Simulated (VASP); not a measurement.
# SiC (Moissanite 3C) (F-43m) in VASP: further runs, part 3 of 3

VASP 6.6.1. The steps go on from the part before.

### Step 6. Rpa energy, PBE (no long-wave term)

File POSCAR:

```
SiC
1.0
    0.0000000000      2.1790000000      2.1790000000
    2.1790000000      0.0000000000      2.1790000000
    2.1790000000      2.1790000000      0.0000000000
Si C
1 1
Direct
    0.0000000000      0.0000000000      0.0000000000
    0.7500000000      0.7500000000      0.7500000000
```

File INCAR.step1:

```
ISMEAR = 0 ; SIGMA = 0.05
EDIFF = 1E-8 ; PREC = Accurate
LASPH = True ; LREAL = False
LCHARG = False ; ENCUT = 450
GGA = PE ; LWAVE = True
ALGO = Normal
```

File INCAR.step2:

```
ISMEAR = 0 ; SIGMA = 0.05
EDIFF = 1E-8 ; PREC = Accurate
LASPH = True ; LREAL = False
LCHARG = False ; ENCUT = 450
GGA = PE ; ALGO = Eigenval
NELM = 1 ; LWAVE = False
PRECFOCK = Fast ; LHFCALC = True
AEXX = 1.0 ; ALDAC = 0.0
AGGAC = 0.0
```

File INCAR.step3:

```
ISMEAR = 0 ; SIGMA = 0.05
EDIFF = 1E-8 ; PREC = Accurate
LASPH = True ; LREAL = False
LCHARG = False ; ENCUT = 450
GGA = PE ; ALGO = Exact
NELM = 1 ; NBANDS = 459
LWAVE = True
```

File INCAR.step4:

```
ISMEAR = 0 ; SIGMA = 0.05
EDIFF = 1E-8 ; PREC = Accurate
LASPH = True ; LREAL = False
LCHARG = False ; ENCUT = 450
GGA = PE ; ALGO = ACFDT
NOMEGA = 12 ; NBANDS = 460
LWAVE = False ; PRECFOCK = Fast
```

File KPOINTS:

```
k-points
0
Gamma
  3 3 3
```

Potentials or basis: VASP PAW PBE potentials, release 64 (Si_GW, C_GW).

Started as:

```console
> cat potpaw_PBE.64/Si_GW/POTCAR potpaw_PBE.64/C_GW/POTCAR > POTCAR
> cp INCAR.step1 INCAR
> mpirun -np 4 vasp_std > vasp.out
> cp INCAR.step2 INCAR
> mpirun -np 4 vasp_std > vasp.out
> cp INCAR.step3 INCAR
> mpirun -np 4 vasp_std > vasp.out
> cp INCAR.step4 INCAR
> mpirun -np 4 vasp_std > vasp.out
```

OUTCAR:

```text
ISMEAR = 0
   EDIFF = 1E-8
   PREC = Accurate
   LASPH = True
   LREAL = False
   ENCUT = 450
   GGA = PE

   NOMEGA = 12
   PRECFOCK = Fast

 ion  position               nearest neighbor table
   1  0.000  0.000  0.000-   2 1.89   2 1.89   2 1.89   2 1.89
   2  0.750  0.750  0.750-   1 1.89   1 1.89   1 1.89   1 1.89

  LATTYP: Found a face centered cubic cell.
 ALAT       =     4.3580000000

  Lattice vectors:

 A1 = (   0.0000000000,   2.1790000000,   2.1790000000)
 A2 = (   2.1790000000,   0.0000000000,   2.1790000000)
 A3 = (   2.1790000000,   2.1790000000,   0.0000000000)

Analysis of symmetry for initial positions (statically):
=====================================================================
 Subroutine PRICEL returns:
 Original cell was already a primitive cell.

 Routine SETGRP: Setting up the symmetry group for a
 face centered cubic supercell.

 Subroutine GETGRP returns: Found 24 space group operations
 (whereof 24 operations were pure point group operations)
 out of a pool of 48 trial point group operations.

The static configuration has the point symmetry T_d .

Analysis of symmetry for dynamics (positions and initial velocities):
=====================================================================
 Subroutine PRICEL returns:
 Original cell was already a primitive cell.

 Routine SETGRP: Setting up the symmetry group for a
 face centered cubic supercell.

 Subroutine GETGRP returns: Found 24 space group operations
 (whereof 24 operations were pure point group operations)
 out of a pool of 48 trial point group operations.

The dynamic configuration has the point symmetry T_d .

 Subroutine INISYM returns: Found 24 space group operations
 (whereof 24 operations are pure point group operations),
 and found     1 'primitive' translations

----------------------------------------------------------------------------------------

                                     Primitive cell

  volume of cell :      20.6920

  direct lattice vectors                    reciprocal lattice vectors
     0.000000000  2.179000000  2.179000000    -0.229463056  0.229463056  0.229463056
     2.179000000  0.000000000  2.179000000     0.229463056 -0.229463056  0.229463056
     2.179000000  2.179000000  0.000000000     0.229463056  0.229463056 -0.229463056

  length of vectors
     3.081571352  3.081571352  3.081571352     0.397441672  0.397441672  0.397441672

  position of ions in fractional coordinates (direct lattice)
     0.000000000  0.000000000  0.000000000
     0.750000000  0.750000000  0.750000000

  ion indices of the primitive-cell ions
   primitive index   ion index
                 1           1
                 2           2

----------------------------------------------------------------------------------------

 KPOINTS: k-points

Automatic generation of k-mesh.
 Grid dimensions read from file:
 generate k-points for:    3    3    3

 Generating k-lattice:

  Cartesian coordinates                     Fractional coordinates (reciprocal lattice)
    -0.076487685  0.076487685  0.076487685     0.333333333  0.000000000  0.000000000
     0.076487685 -0.076487685  0.076487685     0.000000000  0.333333333  0.000000000
     0.076487685  0.076487685 -0.076487685     0.000000000  0.000000000  0.333333333

  Length of vectors
     0.132480557  0.132480557  0.132480557

  Shift w.r.t. Gamma in fractional coordinates (k-lattice)
     0.000000000  0.000000000  0.000000000

 Subroutine IBZKPT returns following result:
 ===========================================

 Found      4 irreducible k-points:

 Following reciprocal coordinates:
            Coordinates               Weight
  0.000000  0.000000  0.000000      1.000000
  0.333333  0.000000  0.000000      8.000000
  0.333333  0.333333  0.000000      6.000000
 -0.333333  0.333333  0.000000     12.000000
   k-points           NKPTS =      4   k-points in BZ     NKDIM =     27   number of bands    NBANDS=    460
   number of dos      NEDOS =    301   number of ions     NIONS =      2
   total plane-waves  NPLWV =  13824
   dimension x,y,z NGX =    24 NGY =   24 NGZ =   24
   dimension x,y,z NGXF=    48 NGYF=   48 NGZF=   48
   ions per type =               1   1
   NGX,Y,Z   is equivalent  to a cutoff of  12.95, 12.95, 12.95 a.u.
   NGXF,Y,Z  is equivalent  to a cutoff of  25.90, 25.90, 25.90 a.u.
 SYSTEM =  unknown system
   PREC   = accura    normal or accurate (medium, high low for compatibility)
   ISTART =      1    job   : 0-new  1-cont  2-samecut
   ICHARG =      0    charge: 1-file 2-atom 10-const
   ISPIN  =      1    spin polarized calculation?
   LNONCOLLINEAR =      F non collinear calculations
   LSORBIT =      F    spin-orbit coupling
   LASPH  =      T    aspherical Exc in radial PAW
   ENCUT  =  450.0 eV  33.07 Ry    5.75 a.u.   5.33  5.33  5.33*2*pi/ulx,y,z
   NELM   =     60;   NELMIN=  2; NELMDL=  0     # of ELM steps
   EDIFF  = 0.1E-07   stopping-criterion for ELM
   LREAL  =      F    real-space projection
   EDIFFG = 0.1E-06   stopping-criterion for IOM
   NSW    =      0    number of steps for IOM
   IBRION =     -1    ionic relax: 0-MD 1-quasi-New 2-CG
   NFREE  =      0    steps in history (QN), initial steepest desc. (CG)
   ISIF   =      0    stress and relaxation
   ISYM   =      3    0-nonsym 1-usesym 2-fastsym
   POTIM  = 0.5000    time-step for ionic-motion
   TEBEG  =    0.0;   TEEND  =   0.0 temperature during run

   SCALEE = 1.0000    scale energy and forces
   PSTRESS=    0.0 pullay stress
   NELECT =       8.0000    total number of electrons
   NUPDOWN=      -1.0000    fix difference up-down
   EMIN   =  10.00;   EMAX   =-10.00  energy-range for DOS
   EFERMI =   0.00;   METHOD = LEGACY
   ISMEAR =     0;   SIGMA  =   0.05  broadening in eV -4-tet -1-fermi 0-gaus
   EFERMI_NEDOS =   21; number of points for ismear=-14 and -15
   IALGO  =     38    algorithm
   IMIX   =      4    mixing-type and parameters
     AMIX     =   0.40;   BMIX     =  1.00
     AMIX_MAG =   1.60;   BMIX_MAG =  1.00
  volume/ion in A,a.u.               =      10.35        69.82
  Fermi-wavevector in a.u.,A,eV,Ry     =   1.192626  2.253736 19.352338  1.422357
  Thomas-Fermi vector in A             =   2.328660
   LORBIT       =      0    0 simple, 1 ext, 2 COOP (PROOUT), +10 PAW based schemes
   GGA     = PE    functional components
   LHFCALC =     T    Hartree Fock is set to
   PRECFOCK=fast      Normal, Fast or Accurate (Low or Medium for compatibility)
   ENCUT4O =  -1.0   cutoff for four orbital integrals eV
   NKREDX  =     1    reduce k-point grid by
   NKREDY  =     1    reduce k-point grid by
   NKREDZ  =     1    reduce k-point grid by
   AEXX    =    1.0000 exact exchange contribution
   HFSCREEN=    0.0000 screening length (either q_TF or 0.3 A-1)
   HFSCREENC=   0.0000 screening length for correlation (either q_TF or 0.3 A-1)
   ENCUTFOCK=  -1.0 apply spherical cutoff to Coloumb kernel
   IVDW    =     0    specifies the selected vdW correction
   LEPSILON=     F    determine dielectric tensor
   LRPA    =     F    only Hartree local field effects (RPA)

   CSHIFT  =0.1000    complex shift for real part using Kramers Kronig

   OMEGAMAX=  -1.0    maximum frequency

   LFXC                =     F    include DFT xc kernel in TD-HF and W

   LADDER              =     F    particle hole ladder diagrams for BSE/TD-HF and W (Nano-quanta)
   LRPAFORCE           =     F    calculate RPA forces

   LHARTREE            =     T    include Hartree terms (bubbles-RPA) in BSE/TD-HF

   IBSE                =     2    BSE modus: 0 exact, 1 time-evolution (store matrix), 10 time-evolution (implicit)

   KPOINT              =    -1   0   0   0    k-point index at which BSE equation is solved (and G at which response is eval.)

   LTRIPLET            =     F    triplet instead of singlet excitation (BSE only)

   ENCUTGW             = 300.0    cutoff for response function in eV
   ENCUTGWSOFT         = 240.0    soft cutoff for Coulomb kernel in GW response function in eV
   ENCUTLF             =  -1.0    cutoff for local field effects

   SCISSOR             =   0.0    scissor correction

   NOMEGA              =    12    number of frequencies

   NBANDSO             =    -1    number of bands for electron-hole treatment (occupied)

   NBANDSV             =    -1    number of bands for electron-hole treatment (virtual)
   NELMGW              =     1    number of iterations in solving QP/BSE equation
   NELMHF              =     1    number of iterations in the inner HF iteration

   ANTIRES             =     0    antiresonant part (0) no TDA (1) w=0 exact (2) accurate

   OMEGAMAX            = -30.0    maximum frequency

   CSHIFT              =  -0.1    complex shift used in evaluation of response functions

   LSPECTRAL           =     F    use spectral functions
   NKREDLFX            =     1    NKREDLFY  =   1   NKREDLFZ  =   1
 non-spin polarized calculation
 Gauss-broadening in eV      SIGMA  =   0.05
  energy-cutoff  :      450.00
  volume of cell :       20.69
 maximum number of plane-waves:       459
 NGX is ok and might be reduce to    24
  NGX = 12; NGY = 12; NGZ = 12
   NGX = 11   NGY = 11   NGZ = 11

   NOMEGA  =    12    number of frequencies

   OMEGAMAX=  30.00   maximum frequency

   CSHIFT  =  0.000   complex shift used in evaluation of response functions
 maximum number of plane-waves:       259

 HEAD OF MICROSCOPIC DIELECTRIC TENSOR (INDEPENDENT PARTICLE)
 -------------------------------------
 w=     0.000     0.567
         1.0000    0.0000      0.0000    0.0000      0.0000    0.0000
         0.0000    0.0000      1.0000    0.0000      0.0000    0.0000
         0.0000    0.0000      0.0000    0.0000      1.0000    0.0000

      cutoff energy     smooth cutoff   RPA   correlation   Hartree contr. to MP2
---------------------------------------------------------------------------------
            300.000           240.000      -12.3452652413      -18.9270593514
            285.714           228.571      -12.3114737882      -18.8916996836
            272.109           217.687      -12.2755882964      -18.8540116604
            259.151           207.321      -12.2354689201      -18.8117673982
            246.811           197.449      -12.1912581363      -18.7650614743
            235.058           188.046      -12.1454989183      -18.7164852600
            223.865           179.092      -12.0964144628      -18.6640871609
            213.204           170.564      -12.0417949689      -18.6054720417
  linear regression
  converged value                          -12.8000735450      -19.4094620932
```

Run time: 17 s. Hardware: 4 MPI ranks of AMD EPYC 9R45 (Zen 5), shared host; peak memory 0.12 GiB.

What came out:

| Item | Value |
| --- | --- |
| RPA correlation energy | -6.400 eV/atom |
| RPA total energy per cell | -37.925 eV |
| RPA correlation energy per cell | -12.800 eV |

Caveat: the k mesh is coarse (spacing up to 0.83 Å⁻¹), so the values aren't converged.
